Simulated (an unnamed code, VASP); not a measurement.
**LiH in two plane-wave programs**

Wanted: the spread between two codes on one cell, functional and k mesh. The cell is taken from a series of runs on this material, whose earlier steps may have relaxed, scaled, displaced or heated it; both programs get it as it stands.

Main program and level: unnamed code; plane waves, with VASP 6.6.1 beside it; LDA.

## Step 1: Starting point

The structure is cubic, space group Fm-3m (No. 225). Conventional cell: a = 3.973 Å, b = 3.973 Å, c = 3.973 Å, α = 90.00°, β = 90.00°, γ = 90.00°. Nearest to Li lie 6 H at 1.99 Å. Nearest to H lie 6 Li at 1.99 Å. Farther neighbours are not listed.

Structure file:

```cif
data_structure
_symmetry_space_group_name_H-M 'P 1'
_symmetry_Int_Tables_number 1
_cell_length_a 2.8093
_cell_length_b 2.8093
_cell_length_c 2.8093
_cell_angle_alpha 60.000
_cell_angle_beta 60.000
_cell_angle_gamma 60.000
_cell_volume 15.68
loop_
_atom_site_label
_atom_site_type_symbol
_atom_site_fract_x
_atom_site_fract_y
_atom_site_fract_z
_atom_site_occupancy
Li1 Li 0.00000 0.00000 0.00000 1
H2 H 0.50000 0.50000 0.50000 1
```

## Step 2: unnamed code: zone-centre phonons, LDA

The unnamed code runs on its default PAW (the set named soft_2) files.

Second derivatives magnify differences that forces hide, and they need a tight electronic threshold.

File input.yaml:

```yaml
crystal:
  lattice:
    - [0.0, 1.9865098413, 1.9865098413]
    - [1.9865098413, 0.0, 1.9865098413]
    - [1.9865098413, 1.9865098413, 0.0]
  atoms:
    - { symbol: Li, position: [0.0, 0.0, 0.0] }
    - { symbol: H, position: [0.5, 0.5, 0.5] }
kpoints:
  mp_grid: { grid: [12, 12, 12] }
hamiltonian:
  xc: lda
scf:
  occupations: { method: fixed }
output:
  eigenvalues: true
phonons:
  method: dfpt
  dielectric: true
  rigid_motions: translations
  qmesh: [4, 4, 4]
  temperatures: { t_max: 1000, t_step: 50 }
  qpath:
    path:
      - [[0.0, 0.0, 0.0], [0.5, 0.0, 0.5], [0.625, 0.25, 0.625]]
      - [[0.375, 0.375, 0.75], [0.0, 0.0, 0.0], [0.5, 0.5, 0.5], [0.5, 0.25, 0.75], [0.5, 0.0, 0.5]]
    npoints: 10
```

On the command line:

```bash
$ dft run input.yaml --threads 4 --pin off --max-ram 16384MiB --backend cpu --events-out ev --progress --plain --runs-dir out
```

The program printed:

```text
Engine: dft, x86_64-unknown-linux-gnu
Pseudopotentials: kind: paw
Pseudopotential: Li, paw, valence charge 3, recommended cutoff 420 eV (normal), Li.paw
Pseudopotential: H, paw, valence charge 1, recommended cutoff 420 eV (normal), H.paw
Functional definition: SPW92
  exchange = slater_x
  correlation = pw_c
Crystal: 2 atoms, lattice volume = 15.678 Å³
Basis set: ecut = 420 eV, 331 PW (Γ), exchange–correlation on 40×40×40 points (8 copies of the dense FFT grid, shifted against one another)
Bands: 6, of which v1, the nominal top of the filled ones, is band 2 counted from 1 (1 counted from 0)
Symmetry: 48 space group operations
k-points: 163 of 1728 (irreducible under 8 space group operations, time reversal used)
Non-local potential: Li, projectors of the file, l = 0: 3, l = 1: 2, l = 2: 1
Non-local potential: H, projectors of the file, l = 0: 2, l = 1: 1
PAW form: soft (Blöchl's): semilocal exchange-correlation on the pseudo side does not see the compensation charge
PAW one-centre angular grid: Li, 110 points (default); XC on 64 Gauss nodes
PAW one-centre angular grid: H, 110 points (default); XC on 64 Gauss nodes
Initial density: superposition of atomic densities (neutral atoms: chi_scale 0, normalization atom), corrected by the library's trained network
Initial wavefunctions: pseudopotential atomic-orbital guess
Functional: x = slater, c = lda
SCF iter   1: F=—  HF=-218.220152 eV  |F-HF|=—  |Δ(HF+E_count)|=         —  Δρ=1.25e-2  dr2=1.54e-2  ethr=1.77e-3  ⟨swp⟩=3.4  Hψ=6581  notcnv=0  defer=297
preconditioner: auto → none  [insulator: Δε(μ)=2.456 eV  Ē_g=14.063 eV  n_scr=0 (ndim 8)  ℏωp=13.3 eV  f_vac=0.000  ε∞_Penn≈1.9]
SCF iter   2: F=—  HF=-218.211411 eV  |F-HF|=—  |Δ(HF+E_count)|=   8.74e-3  Δρ=4.32e-3  dr2=1.69e-3  ethr=3.84e-4  ⟨swp⟩=1.6  Hψ=2392  notcnv=0  defer=260
SCF iter   3: F=—  HF=-218.210087 eV  |F-HF|=—  |Δ(HF+E_count)|=   1.32e-3  Δρ=1.58e-4  dr2=1.99e-6  ethr=4.22e-5  ⟨swp⟩=2.2  Hψ=1579  notcnv=0  defer=261
SCF iter   4: F=—  HF=-218.210087 eV  |F-HF|=—  |Δ(HF+E_count)|=   2.75e-7  Δρ=1.98e-5  dr2=4.19e-8  ethr=4.98e-8  ⟨swp⟩=2.8  Hψ=1271  notcnv=0
SCF iter   5: F=—  HF=-218.210087 eV  |F-HF|=—  |Δ(HF+E_count)|=   7.40e-8  Δρ=2.52e-6  dr2=7.63e-10  ethr=1.05e-9  ⟨swp⟩=1.1  Hψ=991  notcnv=0
SCF iter   6: F=-218.210087 eV  HF=-218.210087 eV  |F-HF|=2.27e-13  |Δ(HF+E_count)|=  6.43e-11  Δρ=9.74e-8  dr2=5.63e-13  ethr=2.50e-12  ⟨swp⟩=5.2  Hψ=3101  notcnv=0
SCF 1 converged in 6 iterations: F = -218.210087 eV  dr2 = 5.63e-13
  greatest PAW one-centre occupation: 1.000 electrons in one spin orbital (limit 2), on the Li atom at site 0 (counted from 0), in its partial waves of l = 0
NSCF: frozen V_eff on 1 k-points
DFPT response loops at Γ: preconditioner auto → none (the input reference at scf.mixing.eps_inf says where Resta's filter doesn't serve); β = 0.50; Broyden in place of MSR1
── the response to a field inside a basis, on 12×12×12 k-points: an SCF that follows is theirs, and a resumed run solves both again ──
Bands: 3, of which v1, the nominal top of the filled ones, is band 2 counted from 1 (1 counted from 0)
k-points: 182 of 1728 (irreducible under 12 space group operations)
Initial density: handed on by an earlier stage of this run
Initial wavefunctions: pseudopotential atomic-orbital guess (no wavefunctions were taken with the density)
Eigensolver: Dense (182 Hₖ)
SCF iter   1: F=—  HF=-218.210565 eV  |F-HF|=—  |Δ(HF+E_count)|=         —  Δρ=2.90e-4  dr2=1.65e-6  ethr=1.00e-1
preconditioner: auto → none  [insulator: Δε(μ)=2.905 eV  Ē_g=9.051 eV  n_scr=0 (ndim 8)  ℏωp=13.3 eV  f_vac=0.000  ε∞_Penn≈3.1]
SCF iter   2: F=—  HF=-218.210566 eV  |F-HF|=—  |Δ(HF+E_count)|=   1.56e-6  Δρ=1.45e-4  dr2=4.02e-7  ethr=4.12e-8
SCF iter   3: F=-218.210567 eV  HF=-218.210567 eV  |F-HF|=3.12e-10  |Δ(HF+E_count)|=   5.58e-7  Δρ=3.45e-6  dr2=2.40e-10  ethr=1.01e-8
SCF 1 converged in 3 iterations: F = -218.210567 eV  dr2 = 2.40e-10
DFPT response loops at Γ: mixed as the last ones told, above
NSCF: frozen V_eff on 72 k-points
NSCF: frozen V_eff on 1872 k-points
DFPT response loops at q = (0, 0, 0.25) (fractional): mixed as the last ones told, above
NSCF: frozen V_eff on 952 k-points
DFPT response loops at q = (0, 0, -0.5) (fractional): mixed as the last ones told, above
NSCF: frozen V_eff on 1020 k-points
DFPT response loops at q = (0, 0.25, 0.25) (fractional): mixed as the last ones told, above
NSCF: frozen V_eff on 3456 k-points
DFPT response loops at q = (0, 0.25, -0.5) (fractional): mixed as the last ones told, above
NSCF: frozen V_eff on 1872 k-points
DFPT response loops at q = (0, 0.25, -0.25) (fractional): mixed as the last ones told, above
NSCF: frozen V_eff on 560 k-points
DFPT response loops at q = (0, -0.5, -0.5) (fractional): mixed as the last ones told, above
NSCF: frozen V_eff on 1020 k-points
DFPT response loops at q = (0.25, -0.5, -0.25) (fractional): mixed as the last ones told, above
SCF converged after 6 iterations
Free energy (F): -218.210087 eV
Harris-Foulkes:  -218.210087 eV  (|F-HF|=2.27e-13)
Internal energy: -218.210087 eV  (E = F + TS)
E sigma→0 (E₀):  -218.210087 eV
Fermi energy:    0.866874 eV
--- Per-component energies (eV) ---
  E_band       = -88.265061
  E_kinetic    = 35.642338
  E_local      = -122.648712  (includes V_loc(G=0)·N_el)
  E_nonlocal   = -31.622828
  E_hartree    = 34.134783
  E_xc         = -19.806298
  E_vxc        = -25.837229  (∫ρ·V_xc dr)
  E_paw        = -18.973649  (= ΣΔE_a)
  E_vpaw       = -12.067133  (= ΣTr[D̂ρ^β])
  E_aug_tail   = -0.001068  (compensation charges beyond the density's cutoff)
  E_ewald      = -94.934653
  E_smearing   = -0.000000  (= −TS)
  E_closure    = 0.000000  (closes the sum)
  Σ components = -218.210087   (vs F -218.210087, Δ=0.00e0)
--- Band table (eV; the first three rows and the last of 163) ---
  k-point 0: bands = ["-42.5453", "-4.7919", "17.3452", "18.5319", "18.5319", "18.5319"]
  k-point 1: bands = ["-42.5415", "-4.6694", "16.0742", "17.9838", "18.2465", "18.2465"]
  k-point 2: bands = ["-42.5308", "-4.3077", "13.3118", "17.0208", "17.7059", "17.7059"]
  k-point 162: bands = ["-42.4694", "0.5948", "5.7804", "5.7804", "12.5777", "18.3891"]
--- Phonons (Γ-DFPT): 2 representative perturbations + reference, on 163 of 1728 k-points (Σ response iterations 6) ---
  k mesh reduced under 8 symmetry operations, with k and −k counted as one. Each operation leaves every solved perturbation unchanged. A smaller set is not considered because the run solves the response to a homogeneous field
  ASR residual: 5.338e-5 → 0.000e0 eV/Å²; symmetrization residual: 1.388e-9 eV/Å²
  ASR residual per site (eV/Å²): 2.10e-5 5.34e-5
  Γ frequencies (cm⁻¹): 0.00 0.00 0.00 600.57 600.57 600.57
  ε∞ (high-frequency dielectric tensor):
        4.861307    -0.000000    -0.000000
       -0.000000     4.861307    -0.000000
       -0.000000    -0.000000     4.861307
  ε⁰ (static dielectric tensor: ions relaxed, cell fixed):
       15.300433     0.000000    -0.000000
        0.000000    15.300433     0.000000
       -0.000000     0.000000    15.300433
  ε⁰ − ε∞ (ionic part):
       10.439126     0.000000    -0.000000
        0.000000    10.439126     0.000000
       -0.000000     0.000000    10.439126
  softest optical mode at Γ: 600.57 cm⁻¹; the repairs (sum rule, projections) moved no ω² at Γ by more than (3.79 cm⁻¹)²
  Born effective charges Z* (e; rows j = field, columns β = displacement):
    site 0:
         1.02758    0.00000    0.00000
         0.00000    1.02758   -0.00000
        -0.00000   -0.00000    1.02758
    site 1:
        -1.02758   -0.00000   -0.00000
        -0.00000   -1.02758    0.00000
         0.00000    0.00000   -1.02758
  Z* charge neutrality: 8.250e-5 e pre-enforcement
  solved inside a basis spanned on kpoints, on 12×12×12 k-points, its susceptibility summed on 16×16×16: ε∞ is read to err by 1.7e-2, Z* by 9.1e-3 e (field_mesh: kpoints solves on kpoints); Z* is corrected for what the basis lacks
  optical modes at Γ without the LO–TO term, one row a degenerate level:
      ω (cm⁻¹)  modes    IR ((D/Å)²/amu)
        600.57      3            83.0329
  optical modes at Γ + LO–TO along q̂ = [1.0000, 0.0000, 0.0000]:
      ω (cm⁻¹)  modes    IR ((D/Å)²/amu)
        600.57      2            55.3552
       1065.46      1            27.6776
  optical modes at Γ + LO–TO along q̂ = [0.0000, 1.0000, 0.0000]:
      ω (cm⁻¹)  modes    IR ((D/Å)²/amu)
        600.57      2            55.3552
       1065.46      1            27.6776
  optical modes at Γ + LO–TO along q̂ = [0.0000, 0.0000, 1.0000]:
      ω (cm⁻¹)  modes    IR ((D/Å)²/amu)
        600.57      2            55.3552
       1065.46      1            27.6776
--- Phonons (arbitrary-q DFPT): 8 irreducible q on the 4×4×4 mesh ---
  q = [0.0000, 0.0000, 0.0000] (star 1, of the zone-centre solve; hermiticity 2.38e-9, symmetrization 3.02e-14): 0.00 0.00 0.00 600.57 600.57 600.57
  q = [0.0000, 0.0000, 0.2500] (star 8, 2 solved perturbations on 936 of 1728 k-point pairs; hermiticity 2.18e-8, symmetrization 9.04e-14): 206.53 206.53 356.31 732.06 732.06 1064.84
  q = [0.0000, 0.0000, -0.5000] (star 4, 2 solved perturbations on 476 of 1728 k-point pairs; hermiticity 8.60e-9, symmetrization 4.30e-9): 281.31 281.31 519.31 788.82 788.82 1041.47
  q = [0.0000, 0.2500, 0.2500] (star 6, 4 solved perturbations in 1608 linear systems a pass and spin channel, the states on 510 of 1728 k-point pairs; hermiticity 2.17e-8, symmetrization 6.22e-14): 250.19 250.19 338.62 723.56 723.56 1046.48
  q = [0.0000, 0.2500, -0.5000] (star 24, 4 solved perturbations in 5328 linear systems a pass and spin channel, the states on 1728 of 1728 k-point pairs; hermiticity 5.78e-8, symmetrization 1.19e-9): 301.84 332.69 439.17 800.56 858.12 1002.57
  q = [0.0000, 0.2500, -0.2500] (star 12, 4 solved perturbations in 2892 linear systems a pass and spin channel, the states on 936 of 1728 k-point pairs; hermiticity 4.28e-8, symmetrization 6.17e-14): 268.63 328.04 433.96 791.28 825.74 1019.26
  q = [0.0000, -0.5000, -0.5000] (star 3, 4 solved perturbations in 886 linear systems a pass and spin channel, the states on 280 of 1728 k-point pairs; hermiticity 5.97e-8, symmetrization 4.15e-10): 320.90 320.90 421.83 819.88 819.88 1011.84
  q = [0.2500, -0.5000, -0.2500] (star 6, 4 solved perturbations in 1544 linear systems a pass and spin channel, the states on 510 of 1728 k-point pairs; hermiticity 5.56e-8, symmetrization 1.29e-9): 355.21 379.73 379.73 872.63 921.37 921.37
  sum rule: each row above includes the acoustic sum rule's correction from the zone centre's row sums; it moved no ω² by more than (3.79 cm⁻¹)²
  mesh force constants: q→R imaginary residual 1.10e-18; ASR residual 5.338e-5 → 0.000e0 eV/Å²; symmetrization residual 2.220e-15 eV/Å²
  interpolated dispersion: 63 rows × 6 modes
  density of states and harmonic sums: on the 28×28×28 q-mesh, interpolated from the force constants of a 4×4×4 supercell (with the dipole–dipole term)
  largest difference from the sums on the solved wave vectors: F 7.17e-3 eV, S 1.14e-5 and C_V 3.87e-6 eV/K
  zero-point energy: 0.224203 eV/cell   skipped modes (ω ≤ 0): 3   left out of the sums: 2.28e-5 of the cell's modes: C_V's classical limit lies that fraction below 3 k_B per atom; for a crystal, a wire or a layer, F and S can be off by more, and a phonons.interpolated_qmesh denser along its periods is the remedy for the sampling
```

It took 19 s on 4 threads of Intel Xeon Platinum 8375C at 2.90GHz (Ice Lake), shared host; peak memory 0.67 GiB.

In the SCF lines HF is the Harris–Foulkes energy and dr2 the Hartree energy of the density residual, in eV; the loop may stop once dr2 is under the threshold and the program's other checks hold. Hψ counts applications of the Hamiltonian.

(Part 1 of 2 ends here.)

[Lines on the potential files, build, host, timing and source positions are cut from VASP's logs without a mark.]

[Logs are printed without paths, hosts, clocks, repeated set-up lines and the standing remarks that a program may print on its own settings, such as how far it seeks lower states.]

[Hosts, paths, dates, database ids (printed as entryN), source tags and the programs' standing remarks are cut or masked in the printed files.]

[VASP runs that did not converge can be left out without a line of their own.]
